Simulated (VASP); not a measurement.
# TaRu (P4/mmm) in VASP: notebook

The runs below take TaRu through single point, with PBEsol.

Program: VASP 6.6.1. These are calculated values, not measurements. Logs are shortened: lines on timing, memory, paths and dates and some standing lists are left out, and cuts for length are marked.

### Step 1. The cell of the first run

Symmetry: P4/mmm, No. 123, tetragonal system. Conventional cell: a = 3.023 Å, b = 3.023 Å, c = 3.387 Å, α = 90.00°, β = 90.00°, γ = 90.00°. Ta (site symmetry 4/mmm) has 8 Ru at 2.73 Å and 6 Ta at 3.02 to 3.39 Å within 3.6 Å. Within 3.6 Å of Ru (site symmetry 4/mmm) lie 8 Ta at 2.73 Å and 6 Ru at 3.02 to 3.39 Å.

### Step 2. Single point, PBEsol, collinear spin, ferromagnetic start (15.48 Å³/atom)

File INCAR:

```
PREC     = Accurate       # precision mode
ENCUT    = 520            # plane-wave cutoff, eV
EDIFF    = 1E-6           # SCF threshold, eV
ISMEAR   = 0              # smearing method
SIGMA    = 0.15           # smearing width, eV
LREAL    = F              # projectors in reciprocal space
LASPH    = T              # aspherical terms in the spheres
NELM     = 150            # most SCF steps
ALGO     = Normal         # electronic algorithm
ISIF     = 2              # what is computed and relaxed
LWAVE    = F              # write WAVECAR
LCHARG   = F              # write CHGCAR
ISPIN    = 2              # spin polarisation
MAGMOM   = 0 1.35         # initial moments
LORBIT   = 11             # projections on sites
NUPDOWN  = 1.35           # fixed moment
LMAXMIX  = 4              # l up to which the mixer works
GGA      = PS             # functional
NBANDS   = 24             # bands
```

File KPOINTS:

```
regular mesh
0
Gamma
  16 16 14
```

File POSCAR:

```
TaRu
1.0
    3.0234565505      0.0000000000      0.0000000000
    0.0000000000      3.0234565505      0.0000000000
    0.0000000000      0.0000000000      3.3872292745
Ta Ru
1 1
Direct
    0.5000000000      0.5000000000      0.5000000000
    0.0000000000      0.0000000000      0.0000000000
```

Potentials or basis: VASP PAW PBE potentials, release 64 (Ta_pv, Ru_pv).

Run with:

```sh
> cat potpaw_PBE.64/Ta_pv/POTCAR potpaw_PBE.64/Ru_pv/POTCAR > POTCAR
> mpirun -np 1 vasp_std > vasp.out
```

OUTCAR:

```text
PREC = Accurate
   ENCUT = 520
   EDIFF = 1E-6
   ISMEAR = 0
   LREAL = F
   LASPH = T
   NELM = 150
   ISIF = 2
   ISPIN = 2
   LORBIT = 11
   NUPDOWN = 1.35
   GGA = PS

 ion  position               nearest neighbor table
   1  0.500  0.500  0.500-   2 2.73   2 2.73   2 2.73   2 2.73   2 2.73   2 2.73   2 2.73   2 2.73

   2  0.000  0.000  0.000-   1 2.73   1 2.73   1 2.73   1 2.73   1 2.73   1 2.73   1 2.73   1 2.73

  LATTYP: Found a simple tetragonal cell.
 ALAT       =     3.0234565505
 C/A-ratio  =     1.1203168354

  Lattice vectors:

 A1 = (   3.0234565505,   0.0000000000,   0.0000000000)
 A2 = (   0.0000000000,   3.0234565505,   0.0000000000)
 A3 = (   0.0000000000,   0.0000000000,   3.3872292745)

Analysis of symmetry for initial positions (statically):
=====================================================================
 Subroutine PRICEL returns:
 Original cell was already a primitive cell.

 Routine SETGRP: Setting up the symmetry group for a
 simple tetragonal supercell.

 Subroutine GETGRP returns: Found 16 space group operations
 (whereof 16 operations were pure point group operations)
 out of a pool of 16 trial point group operations.

The static configuration has the point symmetry D_4h.

Analysis of symmetry for dynamics (positions and initial velocities):
=====================================================================
 Subroutine PRICEL returns:
 Original cell was already a primitive cell.

 Routine SETGRP: Setting up the symmetry group for a
 simple tetragonal supercell.

 Subroutine GETGRP returns: Found 16 space group operations
 (whereof 16 operations were pure point group operations)
 out of a pool of 16 trial point group operations.

The dynamic configuration has the point symmetry D_4h.

Analysis of structural, dynamic, and magnetic symmetry:
=====================================================================
 Subroutine PRICEL returns:
 Original cell was already a primitive cell.

 Routine SETGRP: Setting up the symmetry group for a
 simple tetragonal supercell.

 Subroutine GETGRP returns: Found 16 space group operations
 (whereof 16 operations were pure point group operations)
 out of a pool of 16 trial point group operations.

The overall configuration has the point symmetry D_4h.

 Subroutine INISYM returns: Found 16 space group operations
 (whereof 16 operations are pure point group operations),
 and found     1 'primitive' translations

----------------------------------------------------------------------------------------

                                     Primitive cell

  volume of cell :      30.9636

  direct lattice vectors                    reciprocal lattice vectors
     3.023456551  0.000000000  0.000000000     0.330747270  0.000000000  0.000000000
     0.000000000  3.023456551  0.000000000     0.000000000  0.330747270  0.000000000
     0.000000000  0.000000000  3.387229275     0.000000000  0.000000000  0.295226546

  length of vectors
     3.023456551  3.023456551  3.387229275     0.330747270  0.330747270  0.295226546

  position of ions in fractional coordinates (direct lattice)
     0.500000000  0.500000000  0.500000000
     0.000000000  0.000000000  0.000000000

  ion indices of the primitive-cell ions
   primitive index   ion index
                 1           1
                 2           2

----------------------------------------------------------------------------------------

 KPOINTS: regular mesh

Automatic generation of k-mesh.
 Grid dimensions read from file:
 generate k-points for:   16   16   14

 Generating k-lattice:

  Cartesian coordinates                     Fractional coordinates (reciprocal lattice)
     0.020671704  0.000000000  0.000000000     0.062500000  0.000000000  0.000000000
     0.000000000  0.020671704  0.000000000     0.000000000  0.062500000  0.000000000
     0.000000000  0.000000000  0.021087610     0.000000000  0.000000000  0.071428571

  Length of vectors
     0.020671704  0.020671704  0.021087610

  Shift w.r.t. Gamma in fractional coordinates (k-lattice)
     0.000000000  0.000000000  0.000000000

 Subroutine IBZKPT returns following result:
 ===========================================

 Found    360 irreducible k-points:

 Following reciprocal coordinates:
            Coordinates               Weight
  0.000000  0.000000  0.000000      1.000000
  0.062500  0.000000  0.000000      4.000000
  0.125000  0.000000  0.000000      4.000000
  0.187500  0.000000  0.000000      4.000000
  0.250000  0.000000  0.000000      4.000000
  0.312500  0.000000  0.000000      4.000000
[... 16 lines left out ...]
  0.437500  0.125000  0.000000      8.000000
  0.500000  0.125000  0.000000      4.000000
 [... further k-points ...]
   k-points           NKPTS =    360   k-points in BZ     NKDIM =    360   number of bands    NBANDS=     24
   number of dos      NEDOS =    301   number of ions     NIONS =      2
   total plane-waves  NPLWV =  16128
   dimension x,y,z NGX =    24 NGY =   24 NGZ =   28
   dimension x,y,z NGXF=    48 NGYF=   48 NGZF=   56
   ions per type =               1   1
   NGX,Y,Z   is equivalent  to a cutoff of  13.20, 13.20, 13.74 a.u.
   NGXF,Y,Z  is equivalent  to a cutoff of  26.39, 26.39, 27.48 a.u.
 SYSTEM =  unknown system
   PREC   = accura    normal or accurate (medium, high low for compatibility)
   ISTART =      0    job   : 0-new  1-cont  2-samecut
   ICHARG =      2    charge: 1-file 2-atom 10-const
   ISPIN  =      2    spin polarized calculation?
   LNONCOLLINEAR =      F non collinear calculations
   LSORBIT =      F    spin-orbit coupling
   LASPH  =      T    aspherical Exc in radial PAW
   ENCUT  =  520.0 eV  38.22 Ry    6.18 a.u.   5.62  5.62  6.30*2*pi/ulx,y,z
   NELM   =    150;   NELMIN=  2; NELMDL= -5     # of ELM steps
   EDIFF  = 0.1E-05   stopping-criterion for ELM
   LREAL  =      F    real-space projection
   EDIFFG = 0.1E-04   stopping-criterion for IOM
   NSW    =      0    number of steps for IOM
   IBRION =     -1    ionic relax: 0-MD 1-quasi-New 2-CG
   NFREE  =      0    steps in history (QN), initial steepest desc. (CG)
   ISIF   =      2    stress and relaxation
   ISYM   =      2    0-nonsym 1-usesym 2-fastsym
   POTIM  = 0.5000    time-step for ionic-motion
   TEBEG  =    0.0;   TEEND  =   0.0 temperature during run
   PSTRESS=    0.0 pullay stress
   NELECT =      25.0000    total number of electrons
   NUPDOWN=       1.3500    fix difference up-down
   EMIN   =  10.00;   EMAX   =-10.00  energy-range for DOS
   EFERMI =   0.00;   METHOD = LEGACY
   ISMEAR =     0;   SIGMA  =   0.15  broadening in eV -4-tet -1-fermi 0-gaus
   EFERMI_NEDOS =   21; number of points for ismear=-14 and -15
   IALGO  =     38    algorithm
   IMIX   =      4    mixing-type and parameters
     AMIX     =   0.40;   BMIX     =  1.00
     AMIX_MAG =   1.60;   BMIX_MAG =  1.00
  volume/ion in A,a.u.               =      15.48       104.48
  Fermi-wavevector in a.u.,A,eV,Ry     =   1.524418  2.880733 31.617914  2.323851
  Thomas-Fermi vector in A             =   2.632728
   LORBIT       =     11    0 simple, 1 ext, 2 COOP (PROOUT), +10 PAW based schemes
   GGA     = PS    functional components
   LHFCALC =     F    Hartree Fock is set to
   AEXX    =    0.0000 exact exchange contribution
   IVDW    =     0    specifies the selected vdW correction
   LEPSILON=     F    determine dielectric tensor
   LRPA    =     F    only Hartree local field effects (RPA)
 spin polarized calculation
 Gauss-broadening in eV      SIGMA  =   0.15
  energy-cutoff  :      520.00
  volume of cell :       30.96
 maximum number of plane-waves:       851
 NGX is ok and might be reduce to    24
   NGX = 11   NGY = 11   NGZ = 13

 number of electron      25.0000002 magnetization       1.3500001

 Free energy of the ion-electron system (eV)
  ---------------------------------------------------
  ext. energy  EPLUGINS =         0.00000000
  ---------------------------------------------------
  free energy    TOTEN  =       -22.92703071 eV

  energy without entropy =      -22.90888084  energy(sigma->0) =      -22.91795578

 E-fermi :   8.4150     XC(G=0): -13.5018

 val. band max:        9.8342711758   @ k =   0.4375   0.2500   0.0714
 cond. band min:       8.4176782257   @ k =   0.4375   0.1875   0.4286
 fundamental gap:     -1.4165929501
 Fermi energy:         9.8343942853

 spin component 1

 k-point     1 :       0.0000    0.0000    0.0000
  band No.  band energies     occupation
      1     -33.7693      1.00000
      2     -33.6321      1.00000
      3     -33.6321      1.00000
      4     -25.3501      1.00000
      5     -25.1680      1.00000
      6     -25.1680      1.00000
[... 16 lines left out ...]
     23      23.5802      0.00000
     24      25.6897      0.00000
[... 598 lines left out ...]
      2     -33.7330      1.00000
      3     -33.6371      1.00000
      4     -25.6829      1.00000
      5     -25.3383      1.00000
      6     -25.2142      1.00000
[... 16 lines left out ...]
     23      24.9797      0.00000
     24      25.8030      0.00000

 [... further k-points ...]

 spin component 2

 k-point     1 :       0.0000    0.0000    0.0000
  band No.  band energies     occupation
      1     -33.2643      1.00000
      2     -33.1903      1.00000
      3     -33.1903      1.00000
      4     -25.0921      1.00000
      5     -24.8804      1.00000
      6     -24.8804      1.00000
[... 16 lines left out ...]
     23      23.9621      0.00000
     24      26.0140      0.00000
[... 598 lines left out ...]
      2     -33.2271      1.00000
      3     -33.1950      1.00000
      4     -25.3821      1.00000
      5     -25.0819      1.00000
      6     -24.9252      1.00000
[... 16 lines left out ...]
     23      25.4217      0.00000
     24      26.1632      0.00000

 [... further k-points ...]

------------------------ aborting loop because EDIFF is reached ----------------------------------------

  FORCE on cell =-STRESS in cart. coord.  units (eV):
  Direction    XX          YY          ZZ          XY          YZ          ZX
  --------------------------------------------------------------------------------------
  -------------------------------------------------------------------------------------
  Total        0.4566050      0.4566050      0.7503624      0.0000000      0.0000000     -0.0000000
  in kB       23.6264913     23.6264913     38.8266204      0.0000000      0.0000000     -0.0000000
  external PRESSURE =      28.6932010 kB  Pullay stress =       0.0000000 kB

 VOLUME and BASIS-vectors are now :
 -----------------------------------------------------------------------------
  energy-cutoff  :      520.00
  volume of cell :       30.96
      direct lattice vectors                 reciprocal lattice vectors
     3.023456551  0.000000000  0.000000000     0.330747270  0.000000000  0.000000000
     0.000000000  3.023456551  0.000000000     0.000000000  0.330747270  0.000000000
     0.000000000  0.000000000  3.387229275     0.000000000  0.000000000  0.295226546

 POSITION                                       TOTAL-FORCE (eV/Angst)
 -----------------------------------------------------------------------------------
      1.51173      1.51173      1.69361         0.000000      0.000000      0.000000
      0.00000      0.00000      0.00000         0.000000      0.000000      0.000000
 -----------------------------------------------------------------------------------
    total drift:                                0.000000      0.000000     -0.000000

  FREE ENERGIE OF THE ION-ELECTRON SYSTEM (eV)
  ---------------------------------------------------
  free  energy   TOTEN  =       -22.9270307128 eV

  energy  without entropy=      -22.9088808378  energy(sigma->0) =      -22.91795578

 total charge

# of ion       s       p       d       tot
------------------------------------------
    1        0.383   6.212   2.310   8.905
    2        0.405   6.284   6.084  12.772
--------------------------------------------------
tot          0.788  12.496   8.393  21.677

 magnetization (x)

# of ion       s       p       d       tot
------------------------------------------
    1        0.009   0.027   0.433   0.469
    2        0.018   0.046   0.572   0.636
--------------------------------------------------
tot          0.027   0.073   1.005   1.105
```

It took 3.6 min on 1 thread of Intel Xeon Platinum 8124M at 3.00GHz (Skylake/Cascade Lake), shared host; peak memory 0.47 GiB.

Results:

* Free energy: -22.9270 eV
* Pressure: 2.9 GPa
* Net moment: 1.35 μB per cell
* Site moments: Ta +0.47; Ru +0.64 μB
* Valence electrons inside the program's atomic spheres: Ta 8.90; Ru 12.77

Caveat: the PAW data sets were made with another functional, which shifts forces and pressure a little; spin-orbit coupling is left out, which moves the levels of the heavy elements; the total moment is fixed, so each spin has its own Fermi level.

(Part 1 of 3 ends here.)
